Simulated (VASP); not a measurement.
# NbAl3: equation of state with LDA

NbAl3:

```
Nb Al
1.0
    -1.89695    1.89695    4.25566
     1.89695   -1.89695    4.25566
     1.89695    1.89695   -4.25566
Nb Al
1 3
Direct
  0.00000 0.00000 0.00000
  0.25000 0.75000 0.50000
  0.75000 0.25000 0.50000
  0.50000 0.50000 0.00000
```

The cell comes from a database or a generator and needn't be the stable form of this composition.

* Program: VASP 6.6.1
* Task: equation of state
* Functional: LDA
* Potentials or basis: VASP PAW LDA potentials, release 64 (Nb_sv, Al)
* Cutoff: 520 eV
* k mesh: 8 × 8 × 8
* Occupations: fermi-dirac, width 0.05 eV
* Spin: no spin polarisation
* Ladder: gaps
* Further INCAR settings: ALGO = Fast; EDIFF = 1e-06

```json
{
  "Equilibrium volume": "15.31 Å³/atom",
  "Bulk modulus at fixed shape and positions": "139 GPa",
  "Pressure derivative of the bulk modulus": "4.1 (rough: it moves with the points fitted)"
}
```

Energy against volume, from the lowest point:
```tsv
volume (Å³/atom)	energy (meV/atom)
14.701	11.42
15.007	2.77
15.314	0.00
15.620	2.56
15.926	9.93
```


Caveat: the cell was scaled at fixed shape and fractional positions, which overstates the stiffness of a crystal with free parameters, most of all of layers and chains.

Run time: the LDA equation of state behind this (4 atoms in its input) took 6.5 min (wall time) on 2 MPI ranks of Intel Xeon Platinum 8488C (Sapphire Rapids). Launch command: `mpirun -np 2 vasp_std > vasp.out`. The host was shared, so the time is rough.
